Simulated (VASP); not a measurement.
# TiCrP2 (P-3m1) in VASP: single point with PBEsol

Aim: the single point of TiCrP2 with PBEsol.

Everything below comes from runs of VASP 6.6.1. Logs are shortened: lines on timing, memory, paths and dates and some standing lists are left out, and cuts for length are marked.

## 1. The cell of the first run

Symmetry: P-3m1, No. 164, trigonal system. The conventional cell has a = 3.521 Å, b = 3.521 Å, c = 5.860 Å, α = 90.00°, β = 90.00°, γ = 120.00°. Within 3.2 Å of Cr (site symmetry -3m) lie 6 P at 2.45 Å and 2 Ti at 2.93 Å. Ti (site symmetry -3m) has 6 P at 2.56 Å and 2 Cr at 2.93 Å and 6 Ti at 3.52 Å within 3.6 Å. Within 3.2 Å of P (site symmetry 3m) lie 3 Cr at 2.45 Å and 3 Ti at 2.56 Å.

## 2. Single point, PBEsol, collinear spin, ferromagnetic start (15.73 Å³/atom)

INCAR reads:

```
SYSTEM = TiCrP2
  PREC = Accurate
  ENCUT = 520
  EDIFF = 1E-6
  ISMEAR = -1
  SIGMA = 0.05
  LREAL = .FALSE.
  LASPH = .TRUE.
  NELM = 150
  ALGO = Normal
  ISIF = 2
  LWAVE = .FALSE.
  LCHARG = .FALSE.
  ISPIN = 2
  MAGMOM = 3 1 0 0
  LORBIT = 11
  LMAXMIX = 4
  GGA = PS
  NBANDS = 29
```

KPOINTS reads:

```
Automatic mesh
0
G
  9 9 5
  0 0 0
```

POSCAR reads:

```
TiCrP2
1.0
    3.5209622222      0.0000000000      0.0000000000
   -1.7604811111      3.0492427302      0.0000000000
    0.0000000000      0.0000000000      5.8604184233
Cr Ti P
1 1 2
Direct
    0.0000000000      0.0000000000      0.5000000000
    0.0000000000      0.0000000000      0.0000000000
    0.6666666667      0.3333333333      0.7338540000
    0.3333333333      0.6666666667      0.2661460000
```

Potentials or basis: VASP PAW PBE potentials, release 64 (Cr_pv, Ti_sv, P).

Launch:

```
cat potpaw_PBE.64/Cr_pv/POTCAR potpaw_PBE.64/Ti_sv/POTCAR potpaw_PBE.64/P/POTCAR > POTCAR
mpirun -np 1 vasp_std > vasp.out
```

OUTCAR:

```text
SYSTEM = TiCrP2
   PREC = Accurate
   ENCUT = 520
   EDIFF = 1E-6
   ISMEAR = -1
   LREAL = .FALSE.
   LASPH = .TRUE.
   NELM = 150
   ISIF = 2
   ISPIN = 2
   LORBIT = 11
   GGA = PS

 ion  position               nearest neighbor table
   1  0.000  0.000  0.500-   3 2.45   4 2.45   3 2.45   4 2.45   3 2.45   4 2.45   2 2.93   2 2.93

   2  0.000  0.000  0.000-   3 2.56   4 2.56   3 2.56   4 2.56   3 2.56   4 2.56   1 2.93   1 2.93

   3  0.667  0.333  0.734-   1 2.45   1 2.45   1 2.45   2 2.56   2 2.56   2 2.56
   4  0.333  0.667  0.266-   1 2.45   1 2.45   1 2.45   2 2.56   2 2.56   2 2.56

  LATTYP: Found a hexagonal cell.
 ALAT       =     3.5209622222
 C/A-ratio  =     1.6644366095

  Lattice vectors:

 A1 = (   3.5209622222,   0.0000000000,   0.0000000000)
 A2 = (  -1.7604811111,   3.0492427302,   0.0000000000)
 A3 = (   0.0000000000,   0.0000000000,   5.8604184233)

Analysis of symmetry for initial positions (statically):
=====================================================================
 Subroutine PRICEL returns:
 Original cell was already a primitive cell.

 Routine SETGRP: Setting up the symmetry group for a
 hexagonal supercell.

 Subroutine GETGRP returns: Found 12 space group operations
 (whereof 12 operations were pure point group operations)
 out of a pool of 24 trial point group operations.

The static configuration has the point symmetry D_3d.

Analysis of symmetry for dynamics (positions and initial velocities):
=====================================================================
 Subroutine PRICEL returns:
 Original cell was already a primitive cell.

 Routine SETGRP: Setting up the symmetry group for a
 hexagonal supercell.

 Subroutine GETGRP returns: Found 12 space group operations
 (whereof 12 operations were pure point group operations)
 out of a pool of 24 trial point group operations.

The dynamic configuration has the point symmetry D_3d.

Analysis of structural, dynamic, and magnetic symmetry:
=====================================================================
 Subroutine PRICEL returns:
 Original cell was already a primitive cell.

 Routine SETGRP: Setting up the symmetry group for a
 hexagonal supercell.

 Subroutine GETGRP returns: Found 12 space group operations
 (whereof 12 operations were pure point group operations)
 out of a pool of 24 trial point group operations.

The overall configuration has the point symmetry D_3d.

 Subroutine INISYM returns: Found 12 space group operations
 (whereof 12 operations are pure point group operations),
 and found     1 'primitive' translations

----------------------------------------------------------------------------------------

                                     Primitive cell

  volume of cell :      62.9190

  direct lattice vectors                    reciprocal lattice vectors
     3.520962222  0.000000000  0.000000000     0.284013272  0.163975139  0.000000000
    -1.760481111  3.049242730  0.000000000     0.000000000  0.327950278  0.000000000
     0.000000000  0.000000000  5.860418423     0.000000000  0.000000000  0.170636280

  length of vectors
     3.520962222  3.520962222  5.860418423     0.327950278  0.327950278  0.170636280

  position of ions in fractional coordinates (direct lattice)
     0.000000000  0.000000000  0.500000000
     0.000000000  0.000000000  0.000000000
     0.666666667  0.333333333  0.733854000
     0.333333333  0.666666667  0.266146000

  ion indices of the primitive-cell ions
   primitive index   ion index
                 1           1
                 2           2
                 3           3
                 4           4

----------------------------------------------------------------------------------------

 KPOINTS: Automatic mesh

Automatic generation of k-mesh.
 Grid dimensions read from file:
 generate k-points for:    9    9    5

 Generating k-lattice:

  Cartesian coordinates                     Fractional coordinates (reciprocal lattice)
     0.031557030  0.018219460  0.000000000     0.111111111  0.000000000  0.000000000
     0.000000000  0.036438920  0.000000000     0.000000000  0.111111111  0.000000000
     0.000000000  0.000000000  0.034127256     0.000000000  0.000000000  0.200000000

  Length of vectors
     0.036438920  0.036438920  0.034127256

  Shift w.r.t. Gamma in fractional coordinates (k-lattice)
     0.000000000  0.000000000  0.000000000

 Subroutine IBZKPT returns following result:
 ===========================================

 Found     50 irreducible k-points:

 Following reciprocal coordinates:
            Coordinates               Weight
  0.000000  0.000000  0.000000      1.000000
  0.111111 -0.000000  0.000000      6.000000
  0.222222 -0.000000  0.000000      6.000000
  0.333333 -0.000000  0.000000      6.000000
  0.444444 -0.000000  0.000000      6.000000
  0.111111  0.111111  0.000000      6.000000
[... 16 lines left out ...]
  0.222222  0.111111  0.200000     12.000000
 -0.111111  0.333333  0.200000     12.000000
 [... further k-points ...]
   k-points           NKPTS =     50   k-points in BZ     NKDIM =     50   number of bands    NBANDS=     29
   number of dos      NEDOS =    301   number of ions     NIONS =      4
   total plane-waves  NPLWV =  37632
   dimension x,y,z NGX =    28 NGY =   28 NGZ =   48
   dimension x,y,z NGXF=    56 NGYF=   56 NGZF=   96
   ions per type =               1   1   2
   NGX,Y,Z   is equivalent  to a cutoff of  13.22, 13.22, 13.62 a.u.
   NGXF,Y,Z  is equivalent  to a cutoff of  26.44, 26.44, 27.23 a.u.
 SYSTEM =  TiCrP2
   PREC   = accura    normal or accurate (medium, high low for compatibility)
   ISTART =      0    job   : 0-new  1-cont  2-samecut
   ICHARG =      2    charge: 1-file 2-atom 10-const
   ISPIN  =      2    spin polarized calculation?
   LNONCOLLINEAR =      F non collinear calculations
   LSORBIT =      F    spin-orbit coupling
   LASPH  =      T    aspherical Exc in radial PAW
   ENCUT  =  520.0 eV  38.22 Ry    6.18 a.u.   6.55  6.55 10.90*2*pi/ulx,y,z
   NELM   =    150;   NELMIN=  2; NELMDL= -5     # of ELM steps
   EDIFF  = 0.1E-05   stopping-criterion for ELM
   LREAL  =      F    real-space projection
   EDIFFG = 0.1E-04   stopping-criterion for IOM
   NSW    =      0    number of steps for IOM
   IBRION =     -1    ionic relax: 0-MD 1-quasi-New 2-CG
   NFREE  =      0    steps in history (QN), initial steepest desc. (CG)
   ISIF   =      2    stress and relaxation
   ISYM   =      2    0-nonsym 1-usesym 2-fastsym
   POTIM  = 0.5000    time-step for ionic-motion
   TEBEG  =    0.0;   TEEND  =   0.0 temperature during run
   PSTRESS=    0.0 pullay stress
   NELECT =      34.0000    total number of electrons
   NUPDOWN=      -1.0000    fix difference up-down
   EMIN   =  10.00;   EMAX   =-10.00  energy-range for DOS
   EFERMI =   0.00;   METHOD = LEGACY
   ISMEAR =    -1;   SIGMA  =   0.05  broadening in eV -4-tet -1-fermi 0-gaus
   EFERMI_NEDOS =   21; number of points for ismear=-14 and -15
   IALGO  =     38    algorithm
   IMIX   =      4    mixing-type and parameters
     AMIX     =   0.40;   BMIX     =  1.00
     AMIX_MAG =   1.60;   BMIX_MAG =  1.00
  volume/ion in A,a.u.               =      15.73       106.15
  Fermi-wavevector in a.u.,A,eV,Ry     =   1.333441  2.519838 24.192042  1.778065
  Thomas-Fermi vector in A             =   2.462299
   LORBIT       =     11    0 simple, 1 ext, 2 COOP (PROOUT), +10 PAW based schemes
   GGA     = PS    functional components
   LHFCALC =     F    Hartree Fock is set to
   AEXX    =    0.0000 exact exchange contribution
   IVDW    =     0    specifies the selected vdW correction
   LEPSILON=     F    determine dielectric tensor
   LRPA    =     F    only Hartree local field effects (RPA)
 spin polarized calculation
  energy-cutoff  :      520.00
  volume of cell :       62.92
 maximum number of plane-waves:      1726
 NGX is ok and might be reduce to    28
   NGX = 13   NGY = 13   NGZ = 21

 number of electron      34.0000003 magnetization       2.5828640

 Free energy of the ion-electron system (eV)
  ---------------------------------------------------
  ext. energy  EPLUGINS =         0.00000000
  ---------------------------------------------------
  free energy    TOTEN  =       -33.16646530 eV

  energy without entropy =      -33.14691411  energy(sigma->0) =      -33.15668970

 E-fermi :   8.2147     XC(G=0): -11.4824

 val. band max:        8.2145573578   @ k =   0.2222   0.2222   0.4000
 cond. band min:       8.2300778801   @ k =   0.0000   0.0000   0.0000
 fundamental gap:      0.0155205223
 Fermi energy:         8.2147241600

 spin component 1

 k-point     1 :       0.0000    0.0000    0.0000
  band No.  band energies     occupation
      1     -48.7932      1.00000
      2     -35.6307      1.00000
      3     -35.6307      1.00000
      4     -35.6131      1.00000
      5     -25.1679      1.00000
      6     -25.1679      1.00000
[... 21 lines left out ...]
     28      15.2951      0.00000
     29      15.4521      0.00000

 k-point     2 :       0.1111   -0.0000    0.0000
  band No.  band energies     occupation
      1     -48.7923      1.00000
      2     -35.6337      1.00000
      3     -35.6315      1.00000
      4     -35.6126      1.00000
      5     -25.1784      1.00000
      6     -25.1704      1.00000
[... 21 lines left out ...]
     28      15.6044      0.00000
     29      15.8690      0.00000

 k-point     3 :       0.2222   -0.0000    0.0000
  band No.  band energies     occupation
      1     -48.7900      1.00000
      2     -35.6413      1.00000
      3     -35.6334      1.00000
      4     -35.6115      1.00000
      5     -25.2050      1.00000
      6     -25.1766      1.00000
[... 638 lines left out ...]
      5     -25.2222      1.00000
      6     -25.1846      1.00000
[... 21 lines left out ...]
     28      15.4370      0.00000
     29      15.7107      0.00000

 k-point    24 :      -0.1111    0.3333    0.2000
  band No.  band energies     occupation
      1     -48.7882      1.00000
      2     -35.6463      1.00000
      3     -35.6357      1.00000
      4     -35.6104      1.00000
      5     -25.2222      1.00000
      6     -25.1846      1.00000
[... 21 lines left out ...]
     28      15.0835      0.00000
     29      15.9573      0.00000

 [... further k-points ...]

 spin component 2

 k-point     1 :       0.0000    0.0000    0.0000
  band No.  band energies     occupation
      1     -48.6514      1.00000
      2     -33.3748      1.00000
      3     -33.1396      1.00000
      4     -33.1396      1.00000
      5     -25.0072      1.00000
      6     -25.0072      1.00000
[... 21 lines left out ...]
     28      15.6870      0.00000
     29      15.6870      0.00000

 k-point     2 :       0.1111   -0.0000    0.0000
  band No.  band energies     occupation
      1     -48.6505      1.00000
      2     -33.3743      1.00000
      3     -33.1431      1.00000
      4     -33.1405      1.00000
      5     -25.0177      1.00000
      6     -25.0097      1.00000
[... 21 lines left out ...]
     28      16.1145      0.00000
     29      16.5154      0.00000

 k-point     3 :       0.2222   -0.0000    0.0000
  band No.  band energies     occupation
      1     -48.6481      1.00000
      2     -33.3729      1.00000
      3     -33.1521      1.00000
      4     -33.1427      1.00000
      5     -25.0444      1.00000
      6     -25.0160      1.00000
[... 638 lines left out ...]
      5     -25.0617      1.00000
      6     -25.0240      1.00000
[... 21 lines left out ...]
     28      15.9846      0.00000
     29      17.0092      0.00000

 k-point    24 :      -0.1111    0.3333    0.2000
  band No.  band energies     occupation
      1     -48.6464      1.00000
      2     -33.3715      1.00000
      3     -33.1579      1.00000
      4     -33.1454      1.00000
      5     -25.0617      1.00000
      6     -25.0240      1.00000
[... 21 lines left out ...]
     28      16.2598      0.00000
     29      17.0812      0.00000

 [... further k-points ...]
[... 5 lines left out ...]
  --------------------------------------------------------------------------------------
  -------------------------------------------------------------------------------------
  Total       -4.1741714     -4.1741714     -4.5788194      0.0000000     -0.0000000      0.0000000
  in kB     -106.2915838   -106.2915838   -116.5955867      0.0000000     -0.0000000      0.0000000
  external PRESSURE =    -109.7262514 kB  Pullay stress =       0.0000000 kB

 VOLUME and BASIS-vectors are now :
 -----------------------------------------------------------------------------
  energy-cutoff  :      520.00
  volume of cell :       62.92
      direct lattice vectors                 reciprocal lattice vectors
     3.520962222  0.000000000  0.000000000     0.284013272  0.163975139  0.000000000
    -1.760481111  3.049242730  0.000000000     0.000000000  0.327950278  0.000000000
     0.000000000  0.000000000  5.860418423     0.000000000  0.000000000  0.170636280

 POSITION                                       TOTAL-FORCE (eV/Angst)
 -----------------------------------------------------------------------------------
      0.00000      0.00000      2.93021        -0.000000      0.000000     -0.000000
      0.00000      0.00000      0.00000        -0.000000      0.000000     -0.000000
      1.76048      1.01641      4.30069         0.000000      0.000000     -0.009561
     -0.00000      2.03283      1.55973        -0.000000      0.000000      0.009561
 -----------------------------------------------------------------------------------
    total drift:                               -0.000000      0.000000      0.000000

  FREE ENERGIE OF THE ION-ELECTRON SYSTEM (eV)
  ---------------------------------------------------
  free  energy   TOTEN  =       -33.1664652962 eV

  energy  without entropy=      -33.1469141096  energy(sigma->0) =      -33.15668970

 total charge

# of ion       s       p       d       tot
------------------------------------------
    1        0.297   6.288   4.190  10.774
    2        2.165   6.136   1.920  10.221
    3        1.023   1.478   0.000   2.501
    4        1.023   1.478   0.000   2.501
--------------------------------------------------
tot          4.508  15.379   6.110  25.997

 magnetization (x)

# of ion       s       p       d       tot
------------------------------------------
    1        0.031   0.021   2.367   2.420
    2        0.000  -0.001   0.148   0.148
    3       -0.009  -0.067   0.000  -0.077
    4       -0.009  -0.067   0.000  -0.077
--------------------------------------------------
tot          0.013  -0.114   2.516   2.414
```

It took 3.1 min on 1 thread of Intel Xeon Platinum 8375C at 2.90GHz (Ice Lake), shared host; peak memory 0.31 GiB.

What came out:

```
Free energy                                           : -33.1665 eV
Pressure                                              : -11.0 GPa
Largest force                                         : 0.010 eV/Å
Net moment                                            : 2.58 μB per cell
Site moments                                          : Cr +2.42; Ti +0.15; P -0.08 μB
Valence electrons inside the program's atomic spheres : Cr 10.77; Ti 10.22; P 2.50
```

Forces on the atoms (eV/Å):
```
Cr   0.000  0.000  0.000
Ti   0.000  0.000  0.000
P    0.000  0.000 -0.010
P    0.000  0.000  0.010
```

Caveat: the cell stands under tension; the PAW data sets were made with another functional, which shifts forces and pressure a little; a cell with one magnetic atom can't hold antiferromagnetic order, which such compounds often take.
